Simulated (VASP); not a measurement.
# PS (C2/c) in VASP: single point with PBE0

Aim: the single point of PS with PBE0.

All numbers are computed with VASP 6.6.1; they aren't measurements. Logs are shortened: lines on timing, memory, paths and dates and some standing lists are left out, and cuts for length are marked.

## 1. The cell of the first run

Symmetry: C2/c, No. 15, monoclinic system. Conventional cell: a = 10.012 Å, b = 9.351 Å, c = 8.895 Å, α = 90.00°, β = 102.77°, γ = 90.00°. Within 2.8 Å of P (site symmetry 1) lie 2 S at 2.11 to 2.12 Å and 1 P at 2.38 Å. Within 2.8 Å of P (site symmetry 1) lie 2 S at 2.11 to 2.12 Å and 1 P at 2.38 Å. S (site symmetry 2) has 2 P at 2.12 Å within 2.8 Å. Within 2.8 Å of S (site symmetry 2) lie 2 P at 2.11 Å. S (site symmetry 1) has 2 P at 2.11 to 2.12 Å within 2.8 Å.

## 2. Single point, PBE0

POSCAR reads:

```
PS
1.0
    5.0061388400     -4.6756777800     -0.0002151000
    5.0061388400      4.6756777800     -0.0002151000
   -1.9660522000      0.0000000000      8.6748512000
P S
8 8
Direct
    0.7659798600      0.5292963800      0.8681372100
    0.4707036200      0.2340201400      0.6318627900
    0.2340201400      0.4707036200      0.1318627900
    0.5292963800      0.7659798600      0.3681372100
    0.7973229500      0.2004875800      0.5688204800
    0.7995124200      0.2026770500      0.9311795200
    0.2026770500      0.7995124200      0.4311795200
    0.2004875800      0.7973229500      0.0688204800
    0.4713514800      0.5286485200      0.7500000000
    0.5286485200      0.4713514800      0.2500000000
    0.9448632600      0.0551367400      0.7500000000
    0.0551367400      0.9448632600      0.2500000000
    0.9000901000      0.4842323800      0.6669574800
    0.5157676200      0.0999099000      0.8330425200
    0.0999099000      0.5157676200      0.3330425200
    0.4842323800      0.9000901000      0.1669574800
```

INCAR.step1 reads:

```
ALGO     = Normal         # electronic algorithm
EDIFF    = 1E-5           # SCF threshold, eV
ENCUT    = 400            # plane-wave cutoff, eV
GGA      = PE             # functional
GGA_COMPAT= F            
ISIF     = 2              # what is computed and relaxed
ISMEAR   = -1             # smearing method
LASPH    = T              # aspherical terms in the spheres
LCHARG   = F              # write CHGCAR
LREAL    = F              # projectors in reciprocal space
LWAVE    = T              # write WAVECAR
NBANDS   = 58             # bands
NELM     = 120            # most SCF steps
PREC     = Accurate       # precision mode
SIGMA    = 0.02           # smearing width, eV
```

INCAR.step2 reads:

```
AEXX     = 0.25           # exact-exchange fraction
ALGO     = Normal         # electronic algorithm
EDIFF    = 1E-6           # SCF threshold, eV
ENCUT    = 400            # plane-wave cutoff, eV
GGA      = PE             # functional
GGA_COMPAT= F            
ISIF     = 2              # what is computed and relaxed
ISMEAR   = -1             # smearing method
ISTART   = 1            
LASPH    = T              # aspherical terms in the spheres
LCHARG   = F              # write CHGCAR
LHFCALC  = T              # exact exchange
LREAL    = F              # projectors in reciprocal space
LWAVE    = F              # write WAVECAR
NBANDS   = 58             # bands
NELM     = 120            # most SCF steps
PREC     = Accurate       # precision mode
PRECFOCK = Fast         
SIGMA    = 0.02           # smearing width, eV
```

KPOINTS reads:

```
k-points
0
Gamma
  2 2 2
```

Potentials or basis: VASP PAW PBE potentials, release 64 (P, S).

The run is started by

```bash
$ cat potpaw_PBE.64/P/POTCAR potpaw_PBE.64/S/POTCAR > POTCAR
$ cp INCAR.step1 INCAR
$ mpirun -np 1 vasp_std > vasp.out
$ cp INCAR.step2 INCAR
$ mpirun -np 1 vasp_std > vasp.out
```

OUTCAR:

```text
AEXX = 0.25
   EDIFF = 1E-6
   ENCUT = 400
   GGA = PE
   ISIF = 2
   ISMEAR = -1
   ISTART = 1
   LASPH = T
   LHFCALC = T
   LREAL = F
   NELM = 120
   PREC = Accurate
   PRECFOCK = Fast

 ion  position               nearest neighbor table
   1  0.766  0.529  0.868-  13 2.11   9 2.12   6 2.38
   2  0.471  0.234  0.632-  14 2.11   9 2.12   5 2.38
   3  0.234  0.471  0.132-  15 2.11  10 2.12   8 2.38
   4  0.529  0.766  0.368-  16 2.11  10 2.12   7 2.38
   5  0.797  0.200  0.569-  11 2.11  13 2.12   2 2.38
   6  0.800  0.203  0.931-  11 2.11  14 2.12   1 2.38
   7  0.203  0.800  0.431-  12 2.11  15 2.12   4 2.38
   8  0.200  0.797  0.069-  12 2.11  16 2.12   3 2.38
   9  0.471  0.529  0.750-   1 2.12   2 2.12
  10  0.529  0.471  0.250-   3 2.12   4 2.12
  11  0.945  0.055  0.750-   5 2.11   6 2.11
  12  0.055  0.945  0.250-   7 2.11   8 2.11
  13  0.900  0.484  0.667-   1 2.11   5 2.12
  14  0.516  0.100  0.833-   2 2.11   6 2.12
  15  0.100  0.516  0.333-   3 2.11   7 2.12
  16  0.484  0.900  0.167-   4 2.11   8 2.12

  LATTYP: Found a base centered monoclinic cell.
 ALAT       =    10.0122776892
 B/A-ratio  =     0.9339888335
 C/A-ratio  =     0.8883945270
 COS(beta)  =    -0.2210744796

  Lattice vectors:

 A1 = (   5.0061388400,  -4.6756777800,  -0.0002151000)
 A2 = (   5.0061388400,   4.6756777800,  -0.0002151000)
 A3 = (  -1.9660522000,   0.0000000000,   8.6748512000)

Analysis of symmetry for initial positions (statically):
=====================================================================
 Subroutine PRICEL returns:
 Original cell was already a primitive cell.

 Routine SETGRP: Setting up the symmetry group for a
 base centered monoclinic supercell.

 Subroutine GETGRP returns: Found  4 space group operations
 (whereof  2 operations were pure point group operations)
 out of a pool of  4 trial point group operations.

The static configuration has the point symmetry S_2 .
 The point group associated with its full space group is C_2h.

Analysis of symmetry for dynamics (positions and initial velocities):
=====================================================================
 Subroutine PRICEL returns:
 Original cell was already a primitive cell.

 Routine SETGRP: Setting up the symmetry group for a
 base centered monoclinic supercell.

 Subroutine GETGRP returns: Found  4 space group operations
 (whereof  2 operations were pure point group operations)
 out of a pool of  4 trial point group operations.

The dynamic configuration has the point symmetry S_2 .
 The point group associated with its full space group is C_2h.

 Subroutine INISYM returns: Found  4 space group operations
 (whereof  2 operations are pure point group operations),
 and found     1 'primitive' translations

----------------------------------------------------------------------------------------

                                     Primitive cell

  volume of cell :     406.1021

  direct lattice vectors                    reciprocal lattice vectors
     5.006138840 -4.675677780 -0.000215100     0.099878346 -0.106936368  0.022636243
     5.006138840  4.675677780 -0.000215100     0.099878346  0.106936368  0.022636243
    -1.966052200  0.000000000  8.674851200     0.000004953  0.000000000  0.115276875

  length of vectors
     6.850064878  6.850064878  8.894852702     0.148065764  0.148065764  0.115276875

  position of ions in fractional coordinates (direct lattice)
     0.765979860  0.529296380  0.868137210
     0.470703620  0.234020140  0.631862790
     0.234020140  0.470703620  0.131862790
     0.529296380  0.765979860  0.368137210
     0.797322950  0.200487580  0.568820480
     0.799512420  0.202677050  0.931179520
[... 8 lines left out ...]
     0.099909900  0.515767620  0.333042520
     0.484232380  0.900090100  0.166957480

  ion indices of the primitive-cell ions
   primitive index   ion index
                 1           1
                 2           2
                 3           3
                 4           4
                 5           5
                 6           6
[... 8 lines left out ...]
                15          15
                16          16

----------------------------------------------------------------------------------------

 KPOINTS: k-points

Automatic generation of k-mesh.
 Grid dimensions read from file:
 generate k-points for:    2    2    2

 Generating k-lattice:

  Cartesian coordinates                     Fractional coordinates (reciprocal lattice)
     0.049939173 -0.053468184  0.011318122     0.500000000 -0.000000000  0.000000000
     0.049939173  0.053468184  0.011318122    -0.000000000  0.500000000  0.000000000
     0.000002477  0.000000000  0.057638438    -0.000000000 -0.000000000  0.500000000

  Length of vectors
     0.074032882  0.074032882  0.057638438

  Shift w.r.t. Gamma in fractional coordinates (k-lattice)
     0.000000000  0.000000000  0.000000000

 Subroutine IBZKPT returns following result:
 ===========================================

 Found      6 irreducible k-points:

 Following reciprocal coordinates:
            Coordinates               Weight
  0.000000  0.000000  0.000000      1.000000
  0.500000  0.000000  0.000000      2.000000
  0.500000  0.500000  0.000000      1.000000
  0.000000  0.000000  0.500000      1.000000
  0.500000  0.000000  0.500000      2.000000
  0.500000  0.500000  0.500000      1.000000
   k-points           NKPTS =      6   k-points in BZ     NKDIM =      8   number of bands    NBANDS=     58
   number of dos      NEDOS =    301   number of ions     NIONS =     16
   total plane-waves  NPLWV = 138240
   dimension x,y,z NGX =    48 NGY =   48 NGZ =   60
   dimension x,y,z NGXF=    96 NGYF=   96 NGZF=  120
   ions per type =               8   8
   NGX,Y,Z   is equivalent  to a cutoff of  11.65, 11.65, 11.21 a.u.
   NGXF,Y,Z  is equivalent  to a cutoff of  23.30, 23.30, 22.43 a.u.
 SYSTEM =  unknown system
   PREC   = accura    normal or accurate (medium, high low for compatibility)
   ISTART =      1    job   : 0-new  1-cont  2-samecut
   ICHARG =      0    charge: 1-file 2-atom 10-const
   ISPIN  =      1    spin polarized calculation?
   LNONCOLLINEAR =      F non collinear calculations
   LSORBIT =      F    spin-orbit coupling
   LASPH  =      T    aspherical Exc in radial PAW
   ENCUT  =  400.0 eV  29.40 Ry    5.42 a.u.  11.17 11.17 14.51*2*pi/ulx,y,z
   NELM   =    120;   NELMIN=  2; NELMDL=  0     # of ELM steps
   EDIFF  = 0.1E-05   stopping-criterion for ELM
   LREAL  =      F    real-space projection
   EDIFFG = 0.1E-04   stopping-criterion for IOM
   NSW    =      0    number of steps for IOM
   IBRION =     -1    ionic relax: 0-MD 1-quasi-New 2-CG
   NFREE  =      0    steps in history (QN), initial steepest desc. (CG)
   ISIF   =      2    stress and relaxation
   ISYM   =      3    0-nonsym 1-usesym 2-fastsym
   POTIM  = 0.5000    time-step for ionic-motion
   TEBEG  =    0.0;   TEEND  =   0.0 temperature during run
   PSTRESS=    0.0 pullay stress
   NELECT =      88.0000    total number of electrons
   NUPDOWN=      -1.0000    fix difference up-down
   EMIN   =  10.00;   EMAX   =-10.00  energy-range for DOS
   EFERMI =   0.00;   METHOD = LEGACY
   ISMEAR =    -1;   SIGMA  =   0.02  broadening in eV -4-tet -1-fermi 0-gaus
   EFERMI_NEDOS =   21; number of points for ismear=-14 and -15
   IALGO  =     38    algorithm
   IMIX   =      1    mixing-type and parameters
     AMIX     =   0.40;   BMIX     =  1.00
     AMIX_MAG =   1.60;   BMIX_MAG =  1.00
  volume/ion in A,a.u.               =      25.38       171.28
  Fermi-wavevector in a.u.,A,eV,Ry     =   0.983310  1.858187 13.155464  0.966899
  Thomas-Fermi vector in A             =   2.114459
   LORBIT       =      0    0 simple, 1 ext, 2 COOP (PROOUT), +10 PAW based schemes
   GGA     = PE    functional components
   LHFCALC =     T    Hartree Fock is set to
   PRECFOCK=fast      Normal, Fast or Accurate (Low or Medium for compatibility)
   ENCUT4O =  -1.0   cutoff for four orbital integrals eV
   NKREDX  =     1    reduce k-point grid by
   NKREDY  =     1    reduce k-point grid by
   NKREDZ  =     1    reduce k-point grid by
   AEXX    =    0.2500 exact exchange contribution
   HFSCREEN=    0.0000 screening length (either q_TF or 0.3 A-1)
   HFSCREENC=   0.0000 screening length for correlation (either q_TF or 0.3 A-1)
   ENCUTFOCK=  -1.0 apply spherical cutoff to Coloumb kernel
   IVDW    =     0    specifies the selected vdW correction
   LEPSILON=     F    determine dielectric tensor
   LRPA    =     F    only Hartree local field effects (RPA)
 non-spin polarized calculation
  energy-cutoff  :      400.00
  volume of cell :      406.10
 maximum number of plane-waves:      7398
 NGX is ok and might be reduce to    48
  NGX = 24; NGY = 24; NGZ = 32

 number of electron      87.9999973 magnetization

 Free energy of the ion-electron system (eV)
  ---------------------------------------------------
  ext. energy  EPLUGINS =         0.00000000
  ---------------------------------------------------
  free energy    TOTEN  =      -105.10014571 eV

  energy without entropy =     -105.10014571  energy(sigma->0) =     -105.10014571

 E-fermi :   1.8604     XC(G=0):  -6.5406

 val. band max:        1.4087486196   @ k =   0.0000   0.0000   0.0000
 cond. band min:       5.3594801905   @ k =   0.0000   0.0000   0.5000
 fundamental gap:      3.9507315709
 Fermi energy:         1.8604173850

 k-point     1 :       0.0000    0.0000    0.0000
  band No.  band energies     occupation
      1     -15.8191      2.00000
      2     -15.6543      2.00000
      3     -13.9303      2.00000
      4     -13.9042      2.00000
      5     -13.8460      2.00000
      6     -13.8416      2.00000
[... 48 lines left out ...]
     55       7.2253      0.00000
     56       7.2261      0.00000

 k-point     2 :       0.5000    0.0000    0.0000
  band No.  band energies     occupation
      1     -15.7272      2.00000
      2     -15.6900      2.00000
      3     -13.9810      2.00000
      4     -13.9205      2.00000
      5     -13.8530      2.00000
      6     -13.8466      2.00000
[... 228 lines left out ...]
 k-point     6 :       0.5000    0.5000    0.5000
  band No.  band energies     occupation
      1     -15.6771      2.00000
      2     -15.6770      2.00000
      3     -13.9350      2.00000
      4     -13.9350      2.00000
      5     -13.9067      2.00000
      6     -13.9067      2.00000
[... 48 lines left out ...]
     55       7.1860      0.00000
     56       7.1860      0.00000
 [bands above 56 left out]

------------------------ aborting loop because EDIFF is reached ----------------------------------------

  FORCE on cell =-STRESS in cart. coord.  units (eV):
  Direction    XX          YY          ZZ          XY          YZ          ZX
  --------------------------------------------------------------------------------------
  -------------------------------------------------------------------------------------
  Total       -2.8050527     -2.9475365     -3.1289936      0.0000000      0.0000000     -0.0538975
  in kB      -11.0666541    -11.6287893    -12.3446844      0.0000000      0.0000000     -0.2126393
  external PRESSURE =     -11.6800426 kB  Pullay stress =       0.0000000 kB

 VOLUME and BASIS-vectors are now :
 -----------------------------------------------------------------------------
  energy-cutoff  :      400.00
  volume of cell :      406.10
      direct lattice vectors                 reciprocal lattice vectors
     5.006138840 -4.675677780 -0.000215100     0.099878346 -0.106936368  0.022636243
     5.006138840  4.675677780 -0.000215100     0.099878346  0.106936368  0.022636243
    -1.966052200  0.000000000  8.674851200     0.000004953  0.000000000  0.115276875

 POSITION                                       TOTAL-FORCE (eV/Angst)
 -----------------------------------------------------------------------------------
      4.77753     -1.10666      7.53068        -0.281757     -0.155487     -0.322095
      2.28567     -1.10666      5.48116         0.281757     -0.155487      0.322095
      3.26870      1.10666      1.14374         0.281757      0.155487      0.322095
      5.76056      1.10666      3.19326        -0.281757      0.155487     -0.322095
      3.87685     -2.79061      4.93422        -0.023736      0.157167      0.417455
      3.18635     -2.79061      8.07763         0.023736      0.157167     -0.417455
[... 8 lines left out ...]
      2.42739      1.94442      2.88896         0.364977     -0.002779     -0.084442
      6.60186      1.94442      1.44803        -0.364977     -0.002779      0.084442
 -----------------------------------------------------------------------------------
    total drift:                                0.000000      0.000014     -0.000001

  FREE ENERGIE OF THE ION-ELECTRON SYSTEM (eV)
  ---------------------------------------------------
  free  energy   TOTEN  =      -105.1001457079 eV

  energy  without entropy=     -105.1001457079  energy(sigma->0) =     -105.10014571
```

It took 23 min on 1 thread of Intel Xeon 8259CL, shared host; peak memory 0.47 GiB.

What came out:

| Item | Value |
| --- | --- |
| Free energy | -105.1001 eV |
| Pressure | -1.2 GPa |
| Largest force | 0.455 eV/Å |
| Band gap on the k mesh | 3.95 eV |

Forces in eV/Å, atoms in the order of the input:
```
P   -0.282 -0.155 -0.322
P    0.282 -0.155  0.322
P    0.282  0.155  0.322
P   -0.282  0.155 -0.322
P   -0.024  0.157  0.417
P    0.024  0.157 -0.417
P    0.024 -0.157 -0.417
P   -0.024 -0.157  0.417
S    0.000 -0.395  0.000
S    0.000  0.395  0.000
S    0.000  0.356  0.000
S    0.000 -0.356  0.000
S   -0.365  0.003  0.084
S    0.365  0.003 -0.084
S    0.365 -0.003 -0.084
S   -0.365 -0.003  0.084
```

Stress tensor (GPa, compression positive):
```
-1.11  0.00 -0.02
 0.00 -1.16  0.00
-0.02  0.00 -1.23
```

Caveat: the k points lie up to 0.47 Å⁻¹ apart; this functional lacks dispersion, which holds the molecules together, so the pressure and a relaxed volume are unreliable; the PAW data sets were made with another functional, which shifts forces and pressure a little. A k mesh can miss the band edges.
